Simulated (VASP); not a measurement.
# AlW (an interface model) in VASP: notebook

One crystal, AlW (an interface model), is run at these levels: PBEsol; tasks: single point.

Program: VASP 6.6.1. These are calculated values, not measurements. Logs are shortened: lines on timing, memory, paths and dates and some standing lists are left out, and cuts for length are marked.

## 1. Starting point

The cell holds a interface, 10 atoms: a = 2.827 Å, b = 2.827 Å, c = 27.680 Å, α = 60.68°, β = 60.68°, γ = 90.00°.

## 2. Single point, PBEsol

The input, INCAR:

```
SYSTEM = AlW
PREC = Accurate
ENCUT = 520
EDIFF = 1E-7
ISMEAR = 0
SIGMA = 0.1
LREAL = .False.
LASPH = .True.
NELM = 80
ALGO = Fast
ISIF = 2
LWAVE = .False.
LCHARG = .False.
GGA = PS
NBANDS = 54
```

The input, KPOINTS:

```
Automatic mesh
0
Gamma
  12 12 2
  0 0 0
```

The input, POSCAR:

```
AlW
1.0
    2.8265784830     -0.0004284400     -0.0492142136
   -0.0004284400      2.8265784830     -0.0492142136
   13.8990119372     13.8990119372     19.4888787514
W Al
5 5
Direct
    0.4433293473      0.4433293473      0.0229814478
    0.3878702665      0.3878702665      0.1257993000
    0.3670930312      0.3670930312      0.2247254256
    0.3463157958      0.3463157958      0.3236515512
    0.2908567150      0.2908567150      0.4264694035
    0.3329459818      0.3329459818      0.5218402130
    0.3449388412      0.3449388412      0.6246743457
    0.3670930312      0.3670930312      0.7247254256
    0.3892472211      0.3892472211      0.8247765056
    0.4012400805      0.4012400805      0.9276106383
```

Potentials or basis: VASP PAW PBE potentials, release 64 (W_sv, Al).

The run is started by

```console
$ cat potpaw_PBE.64/W_sv/POTCAR potpaw_PBE.64/Al/POTCAR > POTCAR
$ mpirun -np 1 vasp_std > vasp.out
```

OUTCAR:

```text
SYSTEM = AlW
   PREC = Accurate
   ENCUT = 520
   EDIFF = 1E-7
   ISMEAR = 0
   LREAL = .False.
   LASPH = .True.
   NELM = 80
   ISIF = 2
   GGA = PS

 ion  position               nearest neighbor table
   1  0.443  0.443  0.023-   2 2.70  10 2.76  10 2.76  10 2.76  10 2.76   2 2.88   2 2.88   2 3.04

   2  0.388  0.388  0.126-   3 2.68   1 2.70   3 2.82   3 2.82   1 2.88   1 2.88   3 2.95   1 3.04

   3  0.367  0.367  0.225-   4 2.68   2 2.68   2 2.82   2 2.82   4 2.82   4 2.82   2 2.95   4 2.95

   4  0.346  0.346  0.324-   3 2.68   5 2.70   3 2.82   3 2.82   5 2.88   5 2.88   3 2.95   5 3.04

   5  0.291  0.291  0.426-   4 2.70   6 2.76   6 2.76   6 2.76   6 2.76   4 2.88   4 2.88   4 3.04

   6  0.333  0.333  0.522-   5 2.76   5 2.76   5 2.76   5 2.76   7 2.85   7 2.87   7 2.87   7 2.88

   7  0.345  0.345  0.625-   8 2.82   8 2.83   8 2.83   8 2.83   6 2.85   6 2.87   6 2.87   6 2.88

   8  0.367  0.367  0.725-   7 2.82   9 2.82   7 2.83   7 2.83   9 2.83   9 2.83   7 2.83   9 2.83

   9  0.389  0.389  0.825-   8 2.82   8 2.83   8 2.83   8 2.83  10 2.85  10 2.87  10 2.87  10 2.88

  10  0.401  0.401  0.928-   1 2.76   1 2.76   1 2.76   1 2.76   9 2.85   9 2.87   9 2.87   9 2.88

  LATTYP: Found a base centered monoclinic cell.
 ALAT       =     3.9979915316
 B/A-ratio  =     1.0000000000
 C/A-ratio  =     4.9984368979
 COS(beta)  =    -0.0410109165

  Lattice vectors:

 A1 = (   2.8265784830,  -0.0004284400,  -0.0492142136)
 A2 = (  -0.0004284400,   2.8265784830,  -0.0492142136)
 A3 = (  -0.2317382778,  -0.2317382778,  19.9810208874)

Analysis of symmetry for initial positions (statically):
=====================================================================
 Subroutine PRICEL returns:
 Original cell was already a primitive cell.

 Routine SETGRP: Setting up the symmetry group for a
 base centered monoclinic supercell.

 Subroutine GETGRP returns: Found  4 space group operations
 (whereof  2 operations were pure point group operations)
 out of a pool of  4 trial point group operations.

The static configuration has the point symmetry C_1h.
 The point group associated with its full space group is C_2h.

Analysis of symmetry for dynamics (positions and initial velocities):
=====================================================================
 Subroutine PRICEL returns:
 Original cell was already a primitive cell.

 Routine SETGRP: Setting up the symmetry group for a
 base centered monoclinic supercell.

 Subroutine GETGRP returns: Found  4 space group operations
 (whereof  2 operations were pure point group operations)
 out of a pool of  4 trial point group operations.

The dynamic configuration has the point symmetry C_1h.
 The point group associated with its full space group is C_2h.

 Subroutine INISYM returns: Found  4 space group operations
 (whereof  2 operations are pure point group operations),
 and found     1 'primitive' translations

----------------------------------------------------------------------------------------

                                     Primitive cell

  volume of cell :     159.5748

  direct lattice vectors                    reciprocal lattice vectors
     2.826578483 -0.000428440 -0.049214214     0.349496758 -0.004234247 -0.246233137
    -0.000428440  2.826578483 -0.049214214    -0.004234247  0.349496758 -0.246233137
    13.899011937 13.899011937 19.488878751     0.000871873  0.000871873  0.050067717

  length of vectors
     2.827006923  2.827006923 27.679983032     0.427547273  0.427547273  0.050082897

  position of ions in fractional coordinates (direct lattice)
     0.443329347  0.443329347  0.022981448
     0.387870267  0.387870267  0.125799300
     0.367093031  0.367093031  0.224725426
     0.346315796  0.346315796  0.323651551
     0.290856715  0.290856715  0.426469404
     0.332945982  0.332945982  0.521840213
     0.344938841  0.344938841  0.624674346
     0.367093031  0.367093031  0.724725426
     0.389247221  0.389247221  0.824776506
     0.401240081  0.401240081  0.927610638

  ion indices of the primitive-cell ions
   primitive index   ion index
                 1           1
                 2           2
                 3           3
                 4           4
                 5           5
                 6           6
                 7           7
                 8           8
                 9           9
                10          10

----------------------------------------------------------------------------------------

 KPOINTS: Automatic mesh

Automatic generation of k-mesh.
 Grid dimensions read from file:
 generate k-points for:   12   12    2

 Generating k-lattice:

  Cartesian coordinates                     Fractional coordinates (reciprocal lattice)
     0.029124730 -0.000352854 -0.020519428     0.083333333  0.000000000  0.000000000
    -0.000352854  0.029124730 -0.020519428     0.000000000  0.083333333  0.000000000
     0.000435936  0.000435936  0.025033858     0.000000000  0.000000000  0.500000000

  Length of vectors
     0.035628939  0.035628939  0.025041449

  Shift w.r.t. Gamma in fractional coordinates (k-lattice)
     0.000000000  0.000000000  0.000000000

 Subroutine IBZKPT returns following result:
 ===========================================

 Found     86 irreducible k-points:

 Following reciprocal coordinates:
            Coordinates               Weight
  0.000000  0.000000  0.000000      1.000000
  0.083333 -0.000000  0.000000      4.000000
  0.166667  0.000000 -0.000000      4.000000
  0.250000  0.000000 -0.000000      4.000000
  0.333333 -0.000000  0.000000      4.000000
  0.416667  0.000000 -0.000000      4.000000
[... 16 lines left out ...]
  0.500000  0.166667 -0.000000      4.000000
 -0.416667  0.166667  0.000000      4.000000
 [... further k-points ...]
   k-points           NKPTS =     86   k-points in BZ     NKDIM =     86   number of bands    NBANDS=     54
   number of dos      NEDOS =    301   number of ions     NIONS =     10
   total plane-waves  NPLWV = 120960
   dimension x,y,z NGX =    24 NGY =   24 NGZ =  210
   dimension x,y,z NGXF=    48 NGYF=   48 NGZF=  420
   ions per type =               5   5
   NGX,Y,Z   is equivalent  to a cutoff of  14.11, 14.11, 12.61 a.u.
   NGXF,Y,Z  is equivalent  to a cutoff of  28.23, 28.23, 25.23 a.u.
 SYSTEM =  AlW
   PREC   = accura    normal or accurate (medium, high low for compatibility)
   ISTART =      0    job   : 0-new  1-cont  2-samecut
   ICHARG =      2    charge: 1-file 2-atom 10-const
   ISPIN  =      1    spin polarized calculation?
   LNONCOLLINEAR =      F non collinear calculations
   LSORBIT =      F    spin-orbit coupling
   LASPH  =      T    aspherical Exc in radial PAW
   ENCUT  =  520.0 eV  38.22 Ry    6.18 a.u.   5.26  5.26 51.47*2*pi/ulx,y,z
   NELM   =     80;   NELMIN=  2; NELMDL= -5     # of ELM steps
   EDIFF  = 0.1E-06   stopping-criterion for ELM
   LREAL  =      F    real-space projection
   EDIFFG = 0.1E-05   stopping-criterion for IOM
   NSW    =      0    number of steps for IOM
   IBRION =     -1    ionic relax: 0-MD 1-quasi-New 2-CG
   NFREE  =      0    steps in history (QN), initial steepest desc. (CG)
   ISIF   =      2    stress and relaxation
   ISYM   =      2    0-nonsym 1-usesym 2-fastsym
   POTIM  = 0.5000    time-step for ionic-motion
   TEBEG  =    0.0;   TEEND  =   0.0 temperature during run
   PSTRESS=    0.0 pullay stress
   NELECT =      85.0000    total number of electrons
   NUPDOWN=      -1.0000    fix difference up-down
   EMIN   =  10.00;   EMAX   =-10.00  energy-range for DOS
   EFERMI =   0.00;   METHOD = LEGACY
   ISMEAR =     0;   SIGMA  =   0.10  broadening in eV -4-tet -1-fermi 0-gaus
   EFERMI_NEDOS =   21; number of points for ismear=-14 and -15
   IALGO  =     68    algorithm
   IMIX   =      4    mixing-type and parameters
     AMIX     =   0.40;   BMIX     =  1.00
     AMIX_MAG =   1.60;   BMIX_MAG =  1.00
  volume/ion in A,a.u.               =      15.96       107.69
  Fermi-wavevector in a.u.,A,eV,Ry     =   1.327068  2.507794 23.961334  1.761108
  Thomas-Fermi vector in A             =   2.456407
   LORBIT       =      0    0 simple, 1 ext, 2 COOP (PROOUT), +10 PAW based schemes
   GGA     = PS    functional components
   LHFCALC =     F    Hartree Fock is set to
   AEXX    =    0.0000 exact exchange contribution
   IVDW    =     0    specifies the selected vdW correction
   LEPSILON=     F    determine dielectric tensor
   LRPA    =     F    only Hartree local field effects (RPA)
 non-spin polarized calculation
 RMM-DIIS sequential band-by-band and
 Gauss-broadening in eV      SIGMA  =   0.10
  energy-cutoff  :      520.00
  volume of cell :      159.57
 maximum number of plane-waves:      4342
 NGX is ok and might be reduce to    24
   NGX = 11   NGY = 11   NGZ =101

 number of electron      85.0000000 magnetization

 Free energy of the ion-electron system (eV)
  ---------------------------------------------------
  ext. energy  EPLUGINS =         0.00000000
  ---------------------------------------------------
  free energy    TOTEN  =       -87.33919871 eV

  energy without entropy =      -87.31127093  energy(sigma->0) =      -87.32523482

 E-fermi :   9.5301     XC(G=0): -12.0472

 val. band max:        9.5277092203   @ k =   0.4167   0.2500   0.5000
 cond. band min:       9.5318098244   @ k =  -0.3333   0.3333   0.0000
 fundamental gap:      0.0041006041
 Fermi energy:         9.5301084181

 k-point     1 :       0.0000    0.0000    0.0000
  band No.  band energies     occupation
      1     -64.2763      2.00000
      2     -64.2755      2.00000
      3     -64.1281      2.00000
      4     -64.0992      2.00000
      5     -63.9588      2.00000
      6     -28.9283      2.00000
[... 46 lines left out ...]
     53      13.7107      0.00000
     54      14.7309      0.00000

 k-point     2 :       0.0833   -0.0000    0.0000
  band No.  band energies     occupation
      1     -64.2730      2.00000
      2     -64.2724      2.00000
      3     -64.1243      2.00000
      4     -64.0969      2.00000
      5     -63.9577      2.00000
      6     -28.9128      2.00000
[... 46 lines left out ...]
     53      13.2254      0.00000
     54      14.1176      0.00000

 k-point     3 :       0.1667    0.0000   -0.0000
  band No.  band energies     occupation
      1     -64.2642      2.00000
      2     -64.2637      2.00000
      3     -64.1140      2.00000
      4     -64.0908      2.00000
      5     -63.9546      2.00000
      6     -28.8761      2.00000
[... 46 lines left out ...]
     53      12.7356      0.00000
     54      12.9922      0.00000
[... 1084 lines left out ...]
 k-point    23 :       0.5000    0.1667   -0.0000
  band No.  band energies     occupation
      1     -64.2179      2.00000
      2     -64.2179      2.00000
      3     -64.0584      2.00000
      4     -64.0562      2.00000
      5     -63.9355      2.00000
      6     -28.9644      2.00000
[... 46 lines left out ...]
     53      13.4816      0.00000
     54      13.8197      0.00000

 k-point    24 :      -0.4167    0.1667    0.0000
  band No.  band energies     occupation
      1     -64.2211      2.00000
      2     -64.2210      2.00000
      3     -64.0624      2.00000
      4     -64.0584      2.00000
      5     -63.9366      2.00000
      6     -28.9321      2.00000
[... 46 lines left out ...]
     53      13.4982      0.00000
     54      13.5086      0.00000

 [... further k-points ...]

------------------------ aborting loop because EDIFF is reached ----------------------------------------

  FORCE on cell =-STRESS in cart. coord.  units (eV):
  Direction    XX          YY          ZZ          XY          YZ          ZX
  --------------------------------------------------------------------------------------
  -------------------------------------------------------------------------------------
  Total       -1.2067764     -1.2067764      0.2970398     -1.2652703      0.0866678      0.0866680
  in kB      -12.1163859    -12.1163859      2.9823663    -12.7036816      0.8701695      0.8701714
  external PRESSURE =      -7.0834685 kB  Pullay stress =       0.0000000 kB

 VOLUME and BASIS-vectors are now :
 -----------------------------------------------------------------------------
  energy-cutoff  :      520.00
  volume of cell :      159.57
      direct lattice vectors                 reciprocal lattice vectors
     2.826578483 -0.000428440 -0.049214214     0.349496758 -0.004234247 -0.246233137
    -0.000428440  2.826578483 -0.049214214    -0.004234247  0.349496758 -0.246233137
    13.899011937 13.899011937 19.488878751     0.000871873  0.000871873  0.050067717

 POSITION                                       TOTAL-FORCE (eV/Angst)
 -----------------------------------------------------------------------------------
      1.57233      1.57233      0.40425        -0.003727     -0.003727     -0.022468
      2.84467      2.84467      2.41351         0.001203      0.001203     -0.013121
      4.16092      4.16092      4.34351        -0.000000     -0.000000     -0.000000
      5.47718      5.47718      6.27352        -0.001203     -0.001203      0.013121
      6.74951      6.74951      8.28278         0.003727      0.003727      0.022468
      8.19402      8.19402     10.13731         0.000393      0.000393      0.007040
      9.65721      9.65721     12.14025         0.001492      0.001492     -0.002889
     11.11043     11.11043     14.08795        -0.000000     -0.000000     -0.000000
     12.56365     12.56365     16.03566        -0.001492     -0.001492      0.002889
     14.02684     14.02684     18.03860        -0.000393     -0.000393     -0.007040
 -----------------------------------------------------------------------------------
    total drift:                               -0.000004     -0.000004      0.000009

  FREE ENERGIE OF THE ION-ELECTRON SYSTEM (eV)
  ---------------------------------------------------
  free  energy   TOTEN  =       -87.3391987050 eV

  energy  without entropy=      -87.3112709311  energy(sigma->0) =      -87.32523482
```

Wall time 25 min (1 thread of Intel Xeon Platinum 8488C (Sapphire Rapids), shared host); peak memory 0.7 GiB.

Results:

```yaml
Free_energy: -87.3392 eV
Pressure: -0.7 GPa
Largest_force: 0.023 eV/Å
Band_gap_on_the_k_mesh: none (metal or under the smearing width)
```

Forces on the atoms (eV/Å):
```
W   -0.004 -0.004 -0.022
W    0.001  0.001 -0.013
W    0.000  0.000  0.000
W   -0.001 -0.001  0.013
W    0.004  0.004  0.022
Al   0.000  0.000  0.007
Al   0.001  0.001 -0.003
Al   0.000  0.000  0.000
Al  -0.001 -0.001  0.003
Al   0.000  0.000 -0.007
```

Caveat: the PAW data sets were made with another functional, which shifts forces and pressure a little.

## 3. Single point, PBEsol

This run uses another cell than the first one, of 16.00 Å³/atom, 1.002 times its volume.

The input, INCAR:

```
ALGO     = Fast           # electronic algorithm
EDIFF    = 1E-7           # SCF threshold, eV
ENCUT    = 520            # plane-wave cutoff, eV
GGA      = PS             # functional
ISIF     = 2              # what is computed and relaxed
ISMEAR   = 0              # smearing method
LASPH    = T              # aspherical terms in the spheres
LCHARG   = F              # write CHGCAR
LREAL    = F              # projectors in reciprocal space
LWAVE    = F              # write WAVECAR
NBANDS   = 54             # bands
NELM     = 60             # most SCF steps
PREC     = Accurate       # precision mode
SIGMA    = 0.1            # smearing width, eV
```

The input, KPOINTS:

```
k-points
0
Gamma
  12 12 2
```

The input, POSCAR:

```
AlW
1.0
    2.8270069230      0.0000000000      0.0000000000
    0.0000000000      2.8270069230      0.0000000000
   14.2517734020     14.2517734020     20.0154989959
W Al
5 5
Direct
    0.3740652399      0.3740652399      0.0249806413
    0.3705791355      0.3705791355      0.1248530335
    0.3670930312      0.3670930312      0.2247254256
    0.3636069268      0.3636069268      0.3245978178
    0.3601208224      0.3601208224      0.4244702100
    0.3601208224      0.3601208224      0.5244702100
    0.3636069268      0.3636069268      0.6245978178
    0.3670930312      0.3670930312      0.7247254256
    0.3705791355      0.3705791355      0.8248530335
    0.3740652399      0.3740652399      0.9249806413
```

Potentials or basis: VASP PAW PBE potentials, release 64 (W_sv, Al).

The run is started by

```console
$ cat potpaw_PBE.64/W_sv/POTCAR potpaw_PBE.64/Al/POTCAR > POTCAR
$ mpirun -np 1 vasp_std > vasp.out
```

Run time: 24 min. Hardware: 1 thread of Intel Xeon Platinum 8488C (Sapphire Rapids), shared host; peak memory 0.71 GiB.

Results (log left out):

| Property | Result |
| --- | --- |
| Free energy | -87.1838 eV |
| Pressure | -1.7 GPa |
| Largest force | 0.928 eV/Å |
| Band gap on the k mesh | none (metal or under the smearing width) |

Forces on the atoms (eV/Å):
```
W   -0.015 -0.015 -0.928
W   -0.002 -0.002  0.661
W    0.000  0.000  0.000
W    0.002  0.002 -0.661
W    0.015  0.015  0.928
Al  -0.007 -0.007 -0.613
Al   0.010  0.010  0.118
Al   0.000  0.000  0.000
Al  -0.010 -0.010 -0.118
Al   0.007  0.007  0.613
```

Stress tensor (GPa, compression positive):
```
-2.15  0.00 -0.23
 0.00 -2.15 -0.23
-0.23 -0.23 -0.85
```

Levels at points of the mesh, in eV from the Fermi level:
```tsv
k point	band 38	band 39	band 40	band 41	band 42	band 43	band 44	band 45	band 46	band 47
(0.00, 0.00, 0.00)	-0.36	0.20	0.28	0.28	0.68	1.47	1.47	1.49	1.88	2.14
(0.50, 0.00, 0.00)	-1.27	-1.00	-0.93	-0.91	-0.60	-0.58	-0.38	0.00	0.10	0.36
(0.50, 0.50, 0.00)	-1.33	-1.26	-0.77	-0.53	-0.28	0.69	0.70	0.70	0.71	1.63
(0.00, 0.00, 0.50)	-0.36	0.28	0.28	0.28	0.54	1.24	1.47	1.47	2.04	2.32
(0.50, 0.00, 0.50)	-1.44	-1.16	-0.96	-0.60	-0.58	-0.35	-0.01	0.00	0.09	0.10
(0.50, 0.50, 0.50)	-0.92	-0.51	-0.49	-0.48	-0.34	-0.34	-0.08	1.25	1.31	1.91
```

Caveat: the PAW data sets were made with another functional, which shifts forces and pressure a little. Spin-orbit coupling is left out, which matters for the levels of W.
